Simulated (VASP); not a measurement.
# Ti3Tl (I4/mmm) in VASP: further runs

Runs on Ti3Tl. Level: r2SCAN. Tasks: single point.

Everything below comes from runs of VASP 6.6.1. Logs are shortened: lines on timing, memory, paths and dates and some standing lists are left out, and cuts for length are marked.

## Step 1: The cell of the first run

It takes space group I4/mmm (No. 139, tetragonal). Conventional cell: a = 4.052 Å, b = 4.052 Å, c = 8.855 Å, α = 90.00°, β = 90.00°, γ = 90.00°. Ti (site symmetry -4m2) has 8 Ti at 2.86 to 3.00 Å and 4 Tl at 3.00 Å within 3.8 Å. Ti (site symmetry 4/mmm) has 4 Tl at 2.86 Å and 8 Ti at 3.00 Å within 3.8 Å. Within 3.8 Å of Tl (site symmetry 4/mmm) lie 12 Ti at 2.86 to 3.00 Å.

## Step 2: Single point, r2SCAN

File POSCAR:

```
Ti3Tl
1.0
   -2.0257544800      2.0257544800      4.4277368400
    2.0257544800     -2.0257544800      4.4277368400
    2.0257544800      2.0257544800     -4.4277368400
Ti Tl
3 1
Direct
    0.7500000000      0.2500000000      0.5000000000
    0.2500000000      0.7500000000      0.5000000000
    0.5000000000      0.5000000000      0.0000000000
    0.0000000000      0.0000000000      0.0000000000
```

File INCAR.step1:

```
SYSTEM = Ti3Tl
PREC = Accurate ; ENCUT = 520
ISMEAR = 0 ; SIGMA = 0.1
LREAL = .FALSE. ; LASPH = .TRUE.
NELM = 80 ; NBANDS = 32
GGA = PE ; ALGO = Normal
EDIFF = 1E-4 ; LWAVE = .TRUE.
LCHARG = .FALSE.
```

File INCAR.step2:

```
SYSTEM = Ti3Tl
PREC = Accurate ; ENCUT = 520
EDIFF = 1E-7 ; ISMEAR = 0
SIGMA = 0.1 ; LREAL = .FALSE.
LASPH = .TRUE. ; NELM = 80
ALGO = Normal ; ISIF = 2
LWAVE = .FALSE. ; LCHARG = .FALSE.
METAGGA = R2SCAN ; LMIXTAU = .TRUE.
NBANDS = 32 ; ISTART = 1
```

File KPOINTS:

```
regular mesh
0
G
  6 6 6
  0 0 0
```

Potentials or basis: VASP PAW PBE potentials, release 64 (Ti_sv, Tl_d).

Command:

```sh
> cat potpaw_PBE.64/Ti_sv/POTCAR potpaw_PBE.64/Tl_d/POTCAR > POTCAR
> cp INCAR.step1 INCAR
> mpirun -np 1 vasp_std > vasp.out
> cp INCAR.step2 INCAR
> mpirun -np 1 vasp_std > vasp.out
```

OUTCAR:

```text
SYSTEM = Ti3Tl
   PREC = Accurate
   ENCUT = 520
   EDIFF = 1E-7
   ISMEAR = 0
   LREAL = .FALSE.
   LASPH = .TRUE.
   NELM = 80
   ISIF = 2
   METAGGA = R2SCAN
   ISTART = 1

 ion  position               nearest neighbor table
   1  0.750  0.250  0.500-   2 2.86   2 2.86   2 2.86   2 2.86   4 3.00   4 3.00   4 3.00   4 3.00

   2  0.250  0.750  0.500-   1 2.86   1 2.86   1 2.86   1 2.86   4 3.00   4 3.00   4 3.00   4 3.00

   3  0.500  0.500  0.000-   4 2.86   4 2.86   4 2.86   4 2.86
   4  0.000  0.000  0.000-   3 2.86   3 2.86   3 2.86   3 2.86   2 3.00   1 3.00   2 3.00   2 3.00
                             1 3.00   1 3.00   2 3.00   1 3.00

  LATTYP: Found a body centered tetragonal cell.
 ALAT       =     4.0515089600
 C/A-ratio  =     2.1857223487

  Lattice vectors:

 A1 = (  -2.0257544800,   2.0257544800,   4.4277368400)
 A2 = (   2.0257544800,  -2.0257544800,   4.4277368400)
 A3 = (   2.0257544800,   2.0257544800,  -4.4277368400)

Analysis of symmetry for initial positions (statically):
=====================================================================
 Subroutine PRICEL returns:
 Original cell was already a primitive cell.

 Routine SETGRP: Setting up the symmetry group for a
 body centered tetragonal supercell.

 Subroutine GETGRP returns: Found 16 space group operations
 (whereof 16 operations were pure point group operations)
 out of a pool of 16 trial point group operations.

The static configuration has the point symmetry D_4h.

Analysis of symmetry for dynamics (positions and initial velocities):
=====================================================================
 Subroutine PRICEL returns:
 Original cell was already a primitive cell.

 Routine SETGRP: Setting up the symmetry group for a
 body centered tetragonal supercell.

 Subroutine GETGRP returns: Found 16 space group operations
 (whereof 16 operations were pure point group operations)
 out of a pool of 16 trial point group operations.

The dynamic configuration has the point symmetry D_4h.

 Subroutine INISYM returns: Found 16 space group operations
 (whereof 16 operations are pure point group operations),
 and found     1 'primitive' translations

----------------------------------------------------------------------------------------

[... 92 lines left out ...]
   LSORBIT =      F    spin-orbit coupling
   LASPH  =      T    aspherical Exc in radial PAW
   ENCUT  =  520.0 eV  38.22 Ry    6.18 a.u.   9.81  9.81  9.81*2*pi/ulx,y,z
   NELM   =     80;   NELMIN=  2; NELMDL=  0     # of ELM steps
   EDIFF  = 0.1E-06   stopping-criterion for ELM
   LREAL  =      F    real-space projection
   EDIFFG = 0.1E-05   stopping-criterion for IOM
   NSW    =      0    number of steps for IOM
   IBRION =     -1    ionic relax: 0-MD 1-quasi-New 2-CG
   NFREE  =      0    steps in history (QN), initial steepest desc. (CG)
   ISIF   =      2    stress and relaxation
   ISYM   =      2    0-nonsym 1-usesym 2-fastsym
   POTIM  = 0.5000    time-step for ionic-motion
   TEBEG  =    0.0;   TEEND  =   0.0 temperature during run
   PSTRESS=    0.0 pullay stress
   NELECT =      49.0000    total number of electrons
   NUPDOWN=      -1.0000    fix difference up-down
   EMIN   =  10.00;   EMAX   =-10.00  energy-range for DOS
   EFERMI =   0.00;   METHOD = LEGACY
   ISMEAR =     0;   SIGMA  =   0.10  broadening in eV -4-tet -1-fermi 0-gaus
   EFERMI_NEDOS =   21; number of points for ismear=-14 and -15
   IALGO  =     38    algorithm
   IMIX   =      4    mixing-type and parameters
     AMIX     =   0.40;   BMIX     =  1.00
     AMIX_MAG =   1.60;   BMIX_MAG =  1.00
  volume/ion in A,a.u.               =      18.17       122.62
  Fermi-wavevector in a.u.,A,eV,Ry     =   1.435495  2.712692 28.036794  2.060646
  Thomas-Fermi vector in A             =   2.554787
   LORBIT       =      0    0 simple, 1 ext, 2 COOP (PROOUT), +10 PAW based schemes
   METAGGA = R2SCAN    functional components
   LHFCALC =     F    Hartree Fock is set to
   AEXX    =    0.0000 exact exchange contribution
   IVDW    =     0    specifies the selected vdW correction
   LEPSILON=     F    determine dielectric tensor
   LRPA    =     F    only Hartree local field effects (RPA)
 non-spin polarized calculation
 Gauss-broadening in eV      SIGMA  =   0.10
  energy-cutoff  :      520.00
  volume of cell :       72.68
 maximum number of plane-waves:      1977
   NGX = 19   NGY = 19   NGZ = 19

 number of electron      48.9999993 magnetization

 Free energy of the ion-electron system (eV)
  ---------------------------------------------------
  ext. energy  EPLUGINS =         0.00000000
  ---------------------------------------------------
  free energy    TOTEN  =       -92.23117558 eV

  energy without entropy =      -92.21864853  energy(sigma->0) =      -92.22491205

 E-fermi :   8.9155     XC(G=0): -12.5940

 val. band max:        8.8955626258   @ k =   0.0000   0.0000   0.0000
 cond. band min:       8.9280750282   @ k =   0.3333   0.1667   0.0000
 fundamental gap:      0.0325124024
 Fermi energy:         8.9155427821

 k-point     1 :       0.0000    0.0000    0.0000
  band No.  band energies     occupation
      1     -50.3982      2.00000
      2     -50.2627      2.00000
      3     -50.1770      2.00000
      4     -25.7147      2.00000
      5     -25.7079      2.00000
      6     -25.7078      2.00000
[... 829 lines left out ...]
     31      11.4295      0.00000
     32      11.6242      0.00000

 [... further k-points ...]

------------------------ aborting loop because EDIFF is reached ----------------------------------------

  FORCE on cell =-STRESS in cart. coord.  units (eV):
  Direction    XX          YY          ZZ          XY          YZ          ZX
  --------------------------------------------------------------------------------------
  -------------------------------------------------------------------------------------
  Total        0.0490909      0.0490909      0.0795976      0.0000000      0.0000000      0.0000000
  in kB        1.0821720      1.0821720      1.7546680      0.0000000      0.0000000      0.0000000
  external PRESSURE =       1.3063373 kB  Pullay stress =       0.0000000 kB

 VOLUME and BASIS-vectors are now :
 -----------------------------------------------------------------------------
  energy-cutoff  :      520.00
  volume of cell :       72.68
      direct lattice vectors                 reciprocal lattice vectors
    -2.025754480  2.025754480  4.427736840     0.000000000  0.246821619  0.112924507
     2.025754480 -2.025754480  4.427736840     0.246821619  0.000000000  0.112924507
     2.025754480  2.025754480 -4.427736840     0.246821619  0.246821619  0.000000000

 POSITION                                       TOTAL-FORCE (eV/Angst)
 -----------------------------------------------------------------------------------
      0.00000      2.02575      2.21387        -0.000000     -0.000000     -0.000000
      2.02575      0.00000      2.21387         0.000000      0.000000     -0.000000
      0.00000      0.00000      4.42774         0.000000      0.000000      0.000000
      0.00000      0.00000      0.00000         0.000000      0.000000      0.000000
 -----------------------------------------------------------------------------------
    total drift:                               -0.000000     -0.000000      0.000000

  FREE ENERGIE OF THE ION-ELECTRON SYSTEM (eV)
  ---------------------------------------------------
  free  energy   TOTEN  =       -92.2311755799 eV

  energy  without entropy=      -92.2186485285  energy(sigma->0) =      -92.22491205
```

OSZICAR.step1:

```text
N       E                     dE             d eps       ncg     rms          rms(c)
DAV:   1     0.604308626351E+03    0.60431E+03   -0.24561E+04  1920   0.181E+03
DAV:   2     0.352542373553E+02   -0.56905E+03   -0.55594E+03  1952   0.549E+02
DAV:   3    -0.234802409222E+02   -0.58734E+02   -0.56975E+02  3136   0.152E+02
DAV:   4    -0.289117378740E+02   -0.54315E+01   -0.53292E+01  2864   0.416E+01
DAV:   5    -0.291923847282E+02   -0.28065E+00   -0.28057E+00  2616   0.817E+00    0.157E+01
DAV:   6    -0.257899490560E+02    0.34024E+01   -0.15412E+01  2384   0.300E+01    0.431E+00
DAV:   7    -0.259995610320E+02   -0.20961E+00   -0.31404E+00  2688   0.133E+01    0.523E+00
DAV:   8    -0.257009736014E+02    0.29859E+00   -0.13410E+00  2680   0.636E+00    0.278E+00
DAV:   9    -0.257006210121E+02    0.35259E-03   -0.14495E-01  2432   0.288E+00    0.107E+00
DAV:  10    -0.257034703311E+02   -0.28493E-02   -0.30888E-02  2464   0.149E+00    0.321E-01
DAV:  11    -0.257033461781E+02    0.12415E-03   -0.90652E-03  2440   0.782E-01    0.653E-02
DAV:  12    -0.257034433689E+02   -0.97191E-04   -0.60266E-04  2392   0.224E-01
   1 F= -.25703443E+02 E0= -.25695404E+02  d E =-.160778E-01
```

It took 5.7 min on 1 thread of Intel Xeon 6975P-C (Granite Rapids), shared host; peak memory 0.28 GiB.

What came out:

* Free energy: -92.2312 eV
* Pressure: 0.1 GPa
* Band gap on the k mesh: zero (an odd number of electrons rules out a gap without spin polarisation)

Caveat: the PAW data sets were made with another functional, which shifts forces and pressure a little; spin-orbit coupling is left out, which moves the levels of the heavy elements.

## Step 3: Single point, r2SCAN

POSCAR is that of step 2.

File INCAR.step1:

```
PREC = Accurate ; ENCUT = 520
ISMEAR = 0 ; SIGMA = 0.1
LREAL = False ; LASPH = True
NELM = 60 ; NBANDS = 32
GGA = PE ; ALGO = Normal
EDIFF = 1E-4 ; LWAVE = True
LCHARG = False
```

File INCAR.step2:

```
PREC = Accurate ; ENCUT = 520
EDIFF = 1E-6 ; ISMEAR = 0
SIGMA = 0.1 ; LREAL = False
LASPH = True ; NELM = 60
ALGO = Normal ; ISIF = 2
LWAVE = False ; LCHARG = False
METAGGA = R2SCAN ; LMIXTAU = True
NBANDS = 32 ; ISTART = 1
```

File KPOINTS:

```
Automatic mesh
0
Gamma
  8 8 8
```

Potentials or basis: VASP PAW PBE potentials, release 64 (Ti_sv, Tl_d).

Command:

```sh
> cat potpaw_PBE.64/Ti_sv/POTCAR potpaw_PBE.64/Tl_d/POTCAR > POTCAR
> cp INCAR.step1 INCAR
> mpirun -np 1 vasp_std > vasp.out
> cp INCAR.step2 INCAR
> mpirun -np 1 vasp_std > vasp.out
```

OUTCAR:

```text
PREC = Accurate
   ENCUT = 520
   EDIFF = 1E-6
   ISMEAR = 0
   LREAL = False
   LASPH = True
   NELM = 60
   ISIF = 2
   METAGGA = R2SCAN
   ISTART = 1

 ion  position               nearest neighbor table
   1  0.750  0.250  0.500-   2 2.86   2 2.86   2 2.86   2 2.86   4 3.00   4 3.00   4 3.00   4 3.00

   2  0.250  0.750  0.500-   1 2.86   1 2.86   1 2.86   1 2.86   4 3.00   4 3.00   4 3.00   4 3.00

   3  0.500  0.500  0.000-   4 2.86   4 2.86   4 2.86   4 2.86
   4  0.000  0.000  0.000-   3 2.86   3 2.86   3 2.86   3 2.86   2 3.00   1 3.00   2 3.00   2 3.00
                             1 3.00   1 3.00   2 3.00   1 3.00

  LATTYP: Found a body centered tetragonal cell.
 ALAT       =     4.0515089600
 C/A-ratio  =     2.1857223487

  Lattice vectors:

 A1 = (  -2.0257544800,   2.0257544800,   4.4277368400)
 A2 = (   2.0257544800,  -2.0257544800,   4.4277368400)
 A3 = (   2.0257544800,   2.0257544800,  -4.4277368400)

Analysis of symmetry for initial positions (statically):
[... 172 lines left out ...]
  ---------------------------------------------------
  free energy    TOTEN  =       -92.22841728 eV

  energy without entropy =      -92.21371369  energy(sigma->0) =      -92.22106548

 E-fermi :   8.8622     XC(G=0): -12.5935

 val. band max:        8.8548760906   @ k =   0.5000   0.5000   0.1250
 cond. band min:       8.8719903845   @ k =  -0.3750   0.3750   0.1250
 fundamental gap:      0.0171142939
 Fermi energy:         8.8621681649

 k-point     1 :       0.0000    0.0000    0.0000
  band No.  band energies     occupation
      1     -50.4008      2.00000
      2     -50.2614      2.00000
      3     -50.1751      2.00000
      4     -25.7168      2.00000
      5     -25.7069      2.00000
      6     -25.7069      2.00000
[... 829 lines left out ...]
     31      11.2136      0.00000
     32      11.2800      0.00000

 [... further k-points ...]

------------------------ aborting loop because EDIFF is reached ----------------------------------------

  FORCE on cell =-STRESS in cart. coord.  units (eV):
  Direction    XX          YY          ZZ          XY          YZ          ZX
  --------------------------------------------------------------------------------------
  -------------------------------------------------------------------------------------
  Total        0.0277225      0.0277225      0.0623203      0.0000000      0.0000000      0.0000000
  in kB        0.6111211      0.6111211      1.3738034      0.0000000      0.0000000      0.0000000
  external PRESSURE =       0.8653485 kB  Pullay stress =       0.0000000 kB

 VOLUME and BASIS-vectors are now :
 -----------------------------------------------------------------------------
  energy-cutoff  :      520.00
  volume of cell :       72.68
      direct lattice vectors                 reciprocal lattice vectors
    -2.025754480  2.025754480  4.427736840     0.000000000  0.246821619  0.112924507
     2.025754480 -2.025754480  4.427736840     0.246821619  0.000000000  0.112924507
     2.025754480  2.025754480 -4.427736840     0.246821619  0.246821619  0.000000000

 POSITION                                       TOTAL-FORCE (eV/Angst)
 -----------------------------------------------------------------------------------
      0.00000      2.02575      2.21387        -0.000000     -0.000000      0.000000
      2.02575      0.00000      2.21387         0.000000      0.000000     -0.000000
      0.00000      0.00000      4.42774        -0.000000     -0.000000      0.000000
      0.00000      0.00000      0.00000        -0.000000     -0.000000      0.000000
 -----------------------------------------------------------------------------------
    total drift:                               -0.000000     -0.000000      0.000000

  FREE ENERGIE OF THE ION-ELECTRON SYSTEM (eV)
  ---------------------------------------------------
  free  energy   TOTEN  =       -92.2284172795 eV

  energy  without entropy=      -92.2137136893  energy(sigma->0) =      -92.22106548
```

Wall time 7.6 min (1 thread of Intel Xeon 6975P-C (Granite Rapids), shared host); peak memory 0.33 GiB.

Results:

| Quantity | Value |
| --- | --- |
| Free energy | -92.2284 eV |
| Pressure | 0.1 GPa |
| Band gap on the k mesh | zero (an odd number of electrons rules out a gap without spin polarisation) |

Caveat: the PAW data sets were made with another functional, which shifts forces and pressure a little; spin-orbit coupling is left out, which moves the levels of the heavy elements.

The gap in the log of VASP goes by the Fermi energy; the results here count the filled bands.